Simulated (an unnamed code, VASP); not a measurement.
# Cross-check of LaC2 between VASP and the unnamed code, part 2 of 2

Aim: how closely do two programs agree when they are given the same cell, functional and k mesh?  The cell is a member of a volume series, scaled by 0.98 from a relaxed one, so a pressure remains.

VASP 6.6.1 and the unnamed code.

So far. Step 2 (unnamed code: single point, r2SCAN with rVV10): The run ends at a pressure of 2.59 GPa, with forces up to 0.29 eV/Å. Step 3 (VASP: single point, r2SCAN with rVV10): The run ends at a pressure of 2.71 GPa, with forces up to 0.47 eV/Å.

### Step 6. The unnamed code: single point, r2SCAN with rVV10

Level of this step: the unnamed code beside VASP: Kohn-Sham DFT, plane waves, r2SCAN with rVV10 (unnamed code).

A single point gives forces, pressure and levels at one fixed geometry, so differences don't come from the geometry; what else differs is listed under the comparison. The cell compared in this pair holds 51.80 Å³, against 49.77 Å³ for the pair before.

The cell is a member of a volume series, scaled by 1.02 from a relaxed one, so a pressure remains.

Input file input.yaml:

```yaml
crystal:
  lattice:
    - [-1.9791635018, 1.9791635018, 3.305993923]
    - [1.9791635018, -1.9791635018, 3.305993923]
    - [1.9791635018, 1.9791635018, -3.305993923]
  atoms:
    - { symbol: La, position: [0.0, 0.0, 0.0] }
    - { symbol: C, position: [0.4017310197, 0.4017310197, 0.0] }
    - { symbol: C, position: [0.5982689803, 0.5982689803, 0.0] }
hamiltonian:
  xc: r2scan
  pseudopotentials: { kind: paw }
  dispersion: rvv10
kpoints:
  mp_grid: { grid: [7, 7, 7] }
scf:
  occupations: { method: gaussian, width: 0.05 }
  n_extra_bands: 4
output:
  forces: true
  stress: true
  eigenvalues: true
```

Command:

```sh
$ dft run input.yaml --threads 2 --pin off --max-ram 4608MiB --backend cpu --events-out ev --progress --plain --runs-dir out
```

Numbers of over 12 decimals in the logs are rounded to 6 here.

The program printed:

```text
[...]
Crystal: 3 atoms, lattice volume = 51.799 Å³
Basis set: ecut = 500 eV, 1293 PW (Γ), exchange–correlation on 144×144×144 points (64 copies of the dense FFT grid, shifted against one another)
Bands: 14, of which v1, the nominal top of the filled ones, is band 10 counted from 1 (9 counted from 0)
Symmetry: 16 space group operations
[...]
k-points: 40 of 343
[...]
--- Band table (eV; the first three rows and the last of 40) ---
  k-point 0: bands = [... 6 lower, 5.2467, 6.9113, 6.9113, 10.2435, 10.2435, 10.9991, 12.4553, 13.0835]
  k-point 1: bands = [... 6 lower, 5.2747, 6.1556, 6.8375, 9.6398, 11.0445, 11.6960, 12.7258, 12.9807]
  k-point 2: bands = [... 6 lower, 5.3360, 6.1405, 6.8508, 8.7191, 12.3404, 12.5917, 12.8234, 12.9755]
  k-point 39: bands = [... 6 lower, 6.3137, 6.4578, 7.2854, 10.2402, 12.7215, 12.7635, 12.9341, 12.9357]
[key lines of the parts left out:]
SCF converged after 7 iterations
Free energy (F): -6766.502733 eV
Fermi energy:    10.344204 eV
P = ⅓ Tr σ = -2.5816 GPa (-25.816 kbar)
```

Wall time 5.8 s (2 threads of Arm Neoverse V1, shared host); peak memory 0.57 GiB.

The run ends at a pressure of -2.58 GPa, with forces up to 0.61 eV/Å.

### Step 7. VASP: single point, r2SCAN with rVV10

The same cell, functional, mesh and smearing now go to VASP, with its own data sets and cutoff.

Input file INCAR:

```
SYSTEM = LaC2
PREC = Accurate
ENCUT = 520
EDIFF = 1E-06
NELM = 100
ISMEAR = 0
SIGMA = 0.05
LREAL = .FALSE.
ALGO = Normal
METAGGA = R2SCAN
LUSE_VDW = .TRUE.
IVDW_NL = 2
BPARAM = 11.95
CPARAM = 0.0093
LASPH = .TRUE.
NBANDS = 15
LORBIT = 11
LWAVE = .FALSE.
LCHARG = .FALSE.
KPAR = 2
ISIF = 2
```

Input file POSCAR:

```
LaC2
1.0
   -1.9791635018      1.9791635018      3.3059939230
    1.9791635018     -1.9791635018      3.3059939230
    1.9791635018      1.9791635018     -3.3059939230
La C
1 2
Direct
    0.0000000000      0.0000000000      0.0000000000
    0.4017310197      0.4017310197      0.0000000000
    0.5982689803      0.5982689803      0.0000000000
```

Input file KPOINTS:

```
Automatic mesh
0
Gamma
7 7 7
0 0 0
```

PAW data sets: La and C (PBE family, release 64).

Command:

```sh
$ mpirun -np 2 vasp_std
```

The program printed:

```text
[banner, memory and clock lines left out]
running    2 mpi-ranks, on    1 nodes
[...]
[... a notice as in an earlier step ...]

 [... a notice as in an earlier step ...]

 LDA part: xc-table for (None), standard interpolation
 POSCAR, INCAR and KPOINTS ok, starting setup
[...]
entering main loop
       N       E                     dE             d eps       ncg     rms          rms(c)
Total rVV10 correction in eV:      0.2818116    19.4986125
Total rVV10 correction in eV:      0.2818116    19.4986125
DAV:   1     0.136518942862E+03    0.13652E+03   -0.73922E+03  1224   0.172E+03
DAV:   2    -0.307864081370E+02   -0.16731E+03   -0.16103E+03  1700   0.263E+02
DAV:   3    -0.560906048670E+02   -0.25304E+02   -0.24190E+02  2041   0.130E+02
DAV:   4    -0.573794765290E+02   -0.12889E+01   -0.12787E+01  1935   0.287E+01
DAV:   5    -0.574537183516E+02   -0.74242E-01   -0.74221E-01  1801   0.619E+00    0.772E+00
Total rVV10 correction in eV:      0.3086006    19.4986125
Total rVV10 correction in eV:      0.3086006    19.4986125
[...]
Total rVV10 correction in eV:      0.3363999    19.4988936
Total rVV10 correction in eV:      0.3363999    19.4988936
DAV:  24    -0.502842332515E+02   -0.30788E-04   -0.34387E-04  1872   0.952E-02    0.777E-03
Total rVV10 correction in eV:      0.3363902    19.4988853
Total rVV10 correction in eV:      0.3363902    19.4988853
DAV:  25    -0.502842232708E+02    0.99807E-05   -0.13855E-05  1865   0.331E-02    0.248E-03
Total rVV10 correction in eV:      0.3363912    19.4988873
Total rVV10 correction in eV:      0.3363912    19.4988873
DAV:  26    -0.502842266666E+02   -0.33958E-05   -0.13004E-06  1580   0.119E-02    0.436E-03
Total rVV10 correction in eV:      0.3363923    19.4988887
Total rVV10 correction in eV:      0.3363923    19.4988887
DAV:  27    -0.502842288511E+02   -0.21844E-05   -0.18366E-07   915   0.719E-03    0.534E-03
Total rVV10 correction in eV:      0.3363921    19.4988892
Total rVV10 correction in eV:      0.3363921    19.4988892
DAV:  28    -0.502842297195E+02   -0.86841E-06   -0.90488E-08   838   0.429E-03
Total rVV10 correction in eV:      0.3363823    19.4988819
Total rVV10 correction in eV:      0.3363823    19.4988819
Total rVV10 correction in eV:      0.3363911    19.4988890
Total rVV10 correction in eV:      0.3363911    19.4988890
   1 F= -.50284230E+02 E0= -.50283389E+02  d E =-.168181E-02
```

Hardware: 2 MPI ranks of AMD EPYC 7R43 (Zen 3), shared host.

From OUTCAR (step 7):

```text
  Total       -0.5163357     -0.5163357     -1.3282666      0.0000000      0.0000000      0.0000000
  in kB      -15.9704571    -15.9704571    -41.0837836      0.0000000      0.0000000      0.0000000
  external PRESSURE =     -24.3415659 kB  Pullay stress =       0.0000000 kB

 POSITION                                       TOTAL-FORCE (eV/Angst)
 -----------------------------------------------------------------------------------
      0.00000      0.00000      0.00000        -0.000000     -0.000000     -0.000000
      0.00000      0.00000      2.65624        -0.000000     -0.000000      0.442061
      0.00000      0.00000      3.95575         0.000000      0.000000     -0.442061
 -----------------------------------------------------------------------------------
    total drift:                               -0.000000      0.000000      0.000000

  FREE ENERGIE OF THE ION-ELECTRON SYSTEM (eV)
  ---------------------------------------------------
  free  energy   TOTEN  =       -50.2842297195 eV

  energy  without entropy=      -50.2825479049  energy(sigma->0) =      -50.28338881

[... 1 part as in an earlier step ...]

[... 2 further parts left out ...]
[key lines of the parts left out:]
E-fermi :   7.3116
```

The run ends at a pressure of -2.43 GPa, with forces up to 0.44 eV/Å.

### Step 8. Side by side

The two programs side by side:

```
      quantity  unnamed  VASP  difference
pressure (GPa)   -2.58  -2.43       -0.15
```

Forces (eV/Å; atoms numbered as in POSCAR):

| atom | unnamed code x, y, z | VASP x, y, z |
| --- | --- | --- |
| La1 | 0.000, 0.000, 0.000 | 0.000, 0.000, 0.000 |
| C2 | 0.000, 0.000, 0.612 | 0.000, 0.000, 0.442 |
| C3 | 0.000, 0.000, -0.612 | 0.000, 0.000, -0.442 |

The forces differ by 80 meV/Å r.m.s., which is 38.5 % of the r.m.s. force of 0.21 eV/Å (both taken over all components). The unnamed code's pressure holds a Pulay correction of 0.04 GPa; VASP's holds none.

### Step 9. Further runs

The difference is large enough to ask for its cause, so further runs change the set-up of one program at a time, as the table lists.

```
                                        run  r.m.s. force difference (% of the r.m.s. force)
                                   as above                                               38
         cores kept as stored, as VASP does                                               43
   unnamed's larger PAW set (cutoff 800 eV)                                               41
norm-conserving potentials (cutoff 1497 eV)                                               53
```

Wall times of the further runs, in the table's order: the unnamed code 6.1 s, the unnamed code 10 s and the unnamed code 27 s, on 2 threads of Arm Neoverse V1, shared host.

### Step 10. VASP: single point, r2SCAN with rVV10

A single point gives forces, pressure and levels at one fixed geometry, so differences don't come from the geometry; what else differs is listed under the comparison. The cell compared in this pair holds 53.83 Å³, against 51.80 Å³ for the pair before.

INCAR is that of step 7.

Input file POSCAR:

```
LaC2
1.0
   -2.0047039123      2.0047039123      3.3486566146
    2.0047039123     -2.0047039123      3.3486566146
    2.0047039123      2.0047039123     -3.3486566146
La C
1 2
Direct
    0.0000000000      0.0000000000      0.0000000000
    0.4017310197      0.4017310197      0.0000000000
    0.5982689803      0.5982689803      0.0000000000
```

KPOINTS is that of step 7.

Command:

```sh
$ mpirun -np 2 vasp_std
```

The program printed:

```text
[... set-up lines as in an earlier step ...]
 entering main loop
       N       E                     dE             d eps       ncg     rms          rms(c)
Total rVV10 correction in eV:      0.2914795    19.4986125
Total rVV10 correction in eV:      0.2914795    19.4986125
DAV:   1     0.137038022781E+03    0.13704E+03   -0.72716E+03  1208   0.169E+03
DAV:   2    -0.308679008255E+02   -0.16791E+03   -0.16155E+03  1700   0.263E+02
DAV:   3    -0.560574806401E+02   -0.25190E+02   -0.24471E+02  2005   0.125E+02
DAV:   4    -0.572200943787E+02   -0.11626E+01   -0.11600E+01  1880   0.275E+01
DAV:   5    -0.572937741399E+02   -0.73680E-01   -0.73658E-01  1845   0.601E+00    0.746E+00
Total rVV10 correction in eV:      0.3180159    19.4986125
Total rVV10 correction in eV:      0.3180159    19.4986125
DAV:   6    -0.502247031711E+02    0.70691E+01   -0.65895E+00  2003   0.181E+01    0.395E+00
Total rVV10 correction in eV:      0.3348830    19.4986125
Total rVV10 correction in eV:      0.3348830    19.4986125
DAV:   7    -0.502151178332E+02    0.95853E-02   -0.19657E+00  2034   0.921E+00    0.216E+00
[...]
Total rVV10 correction in eV:      0.3453847    19.4988985
Total rVV10 correction in eV:      0.3453847    19.4988985
DAV:  15    -0.502253390394E+02    0.86603E-02   -0.69878E-02  1780   0.248E+00    0.630E-02
Total rVV10 correction in eV:      0.3453791    19.4988952
Total rVV10 correction in eV:      0.3453791    19.4988952
DAV:  16    -0.502261310910E+02   -0.79205E-03   -0.74676E-03  1951   0.448E-01    0.101E-02
Total rVV10 correction in eV:      0.3453930    19.4988965
Total rVV10 correction in eV:      0.3453930    19.4988965
DAV:  17    -0.502261577698E+02   -0.26679E-04   -0.17793E-04  1760   0.967E-02    0.792E-03
Total rVV10 correction in eV:      0.3453816    19.4988968
Total rVV10 correction in eV:      0.3453816    19.4988968
DAV:  18    -0.502261581883E+02   -0.41845E-06   -0.10149E-05  2120   0.267E-02    0.581E-03
Total rVV10 correction in eV:      0.3453795    19.4988968
Total rVV10 correction in eV:      0.3453795    19.4988968
DAV:  19    -0.502261581321E+02    0.56231E-07   -0.49088E-07  1357   0.485E-03
Total rVV10 correction in eV:      0.3453848    19.4989065
Total rVV10 correction in eV:      0.3453848    19.4989065
Total rVV10 correction in eV:      0.3453779    19.4988977
Total rVV10 correction in eV:      0.3453779    19.4988977
   1 F= -.50226158E+02 E0= -.50225347E+02  d E =-.162241E-02
```

From OUTCAR (step 10):

```text
  Total       -1.4830649     -1.4830649     -3.7856875      0.0000000      0.0000000      0.0000000
  in kB      -44.1407459    -44.1407459   -112.6741425      0.0000000      0.0000000      0.0000000
  external PRESSURE =     -66.9852114 kB  Pullay stress =       0.0000000 kB

 POSITION                                       TOTAL-FORCE (eV/Angst)
 -----------------------------------------------------------------------------------
      0.00000      0.00000      0.00000        -0.000000     -0.000000     -0.000000
      0.00000      0.00000      2.69052         0.000000      0.000000      1.251323
      0.00000      0.00000      4.00679        -0.000000     -0.000000     -1.251323
 -----------------------------------------------------------------------------------
    total drift:                               -0.000000     -0.000000      0.000000

  FREE ENERGIE OF THE ION-ELECTRON SYSTEM (eV)
  ---------------------------------------------------
  free  energy   TOTEN  =       -50.2261581321 eV

  energy  without entropy=      -50.2245357172  energy(sigma->0) =      -50.22534692

[... 1 part as in an earlier step ...]

[... 2 further parts left out ...]
[key lines of the parts left out:]
E-fermi :   6.9928
```

The run ends at a pressure of -6.70 GPa, with forces up to 1.3 eV/Å.

### Step 11. The unnamed code: single point, r2SCAN with rVV10

The same cell, functional, mesh and smearing now go to the unnamed code, which takes its cutoff from its data sets.

The cell is a member of a volume series, scaled by 1.06 from a relaxed one, so a pressure remains.

input.yaml, the sections that differ from step 6:

```yaml
crystal:
  lattice:
    - [-2.0047039123, 2.0047039123, 3.3486566146]
    - [2.0047039123, -2.0047039123, 3.3486566146]
    - [2.0047039123, 2.0047039123, -3.3486566146]
  atoms:
    - { symbol: La, position: [0.0, 0.0, 0.0] }
    - { symbol: C, position: [0.4017310197, 0.4017310197, 0.0] }
    - { symbol: C, position: [0.5982689803, 0.5982689803, 0.0] }
# hamiltonian, kpoints, scf, output: as in step 6
```

Command:

```sh
$ dft run input.yaml --threads 2 --pin off --max-ram 4608MiB --backend cpu --events-out ev --progress --plain --runs-dir out
```

The program printed:

```text
[...]
Crystal: 3 atoms, lattice volume = 53.831 Å³
Basis set: ecut = 500 eV, 1357 PW (Γ), exchange–correlation on 144×144×144 points (64 copies of the dense FFT grid, shifted against one another)
Bands: 14, of which v1, the nominal top of the filled ones, is band 10 counted from 1 (9 counted from 0)
Symmetry: 16 space group operations
[...]
k-points: 40 of 343
[...]
--- Band table (eV; the first three rows and the last of 40) ---
  k-point 0: bands = [... 6 lower, 4.8964, 6.5290, 6.5290, 9.8179, 9.8179, 10.5445, 11.8767, 12.4402]
  k-point 1: bands = [... 6 lower, 4.9212, 5.8153, 6.4493, 9.2414, 10.5790, 11.2003, 12.1197, 12.3510]
  k-point 2: bands = [... 6 lower, 4.9735, 5.7823, 6.4419, 8.3569, 11.7806, 11.9974, 12.2016, 12.3420]
  k-point 39: bands = [... 6 lower, 5.9271, 6.0730, 6.8722, 9.8231, 12.1208, 12.1550, 12.3047, 12.3093]
[key lines of the parts left out:]
SCF converged after 6 iterations
Free energy (F): -6766.442278 eV
Fermi energy:    9.909961 eV
P = ⅓ Tr σ = -6.8123 GPa (-68.123 kbar)
```

Elapsed: 5.7 s, on 2 threads; peak memory 0.57 GiB.

The run ends at a pressure of -6.81 GPa, with forces up to 1.4 eV/Å.

### Step 12. Differences

Compared:

| quantity | unnamed code | VASP | difference |
| --- | --- | --- | --- |
| pressure (GPa) | -6.81 | -6.70 | -0.11 |

Forces (eV/Å; atoms numbered as in POSCAR):

```csv
atom,"unnamed code x, y, z","VASP x, y, z"
La1,"0.000, 0.000, 0.000","0.000, 0.000, 0.000"
C2,"0.000, 0.000, 1.411","0.000, 0.000, 1.251"
C3,"0.000, 0.000, -1.411","0.000, 0.000, -1.251"
```

The forces differ by 75 meV/Å r.m.s., which is 12.8 % of the r.m.s. force of 0.59 eV/Å (both taken over all components). The unnamed code's pressure holds a Pulay correction of 0.03 GPa; VASP's holds none.

### Step 13. What moves the difference

The difference is large enough to ask for its cause, so further runs change the set-up of one program at a time, as the table lists.

```csv
run,r.m.s. force difference (% of the r.m.s. force)
as above,13
"cores kept as stored, as VASP does",14
The unnamed code's larger PAW set (cutoff 800 eV),14
norm-conserving potentials (cutoff 1497 eV),17
```

Wall times of the further runs, in the table's order: the unnamed code 5 s, the unnamed code 11 s and the unnamed code 27 s, on 2 threads of Arm Neoverse V1, shared host.

### Step 14. Outcome

```json
{
  "r.m.s. force difference (single point, r2SCAN with rVV10, volume scaled by 0.98)": "39 % of the r.m.s. force",
  "r.m.s. force difference (single point, r2SCAN with rVV10, volume scaled by 1.02)": "38 % of the r.m.s. force",
  "r.m.s. force difference (single point, r2SCAN with rVV10, volume scaled by 1.06)": "13 % of the r.m.s. force"
}
```

**Reading.** The r.m.s. force difference is 39 % of the r.m.s. force (single point, r2SCAN with rVV10), beyond the 3 % picked in this series as the mark of a large difference. For single point, r2SCAN with rVV10: no further run halves the r.m.s. force difference; only the unnamed code's side was varied. 4 further runs on this material are not shown. Differences of this kind measure data sets and numerical settings, not the functional's error against experiment.

[Lines on the potential files, build, host, timing and source positions are cut from VASP's logs without a mark.]

[Logs are printed without paths, hosts, clocks, repeated set-up lines and the standing remarks that a program may print on its own settings, such as how far it seeks lower states.]

[Hosts, paths, dates, database ids (printed as entryN), source tags and the programs' standing remarks are cut or masked in the printed files.]
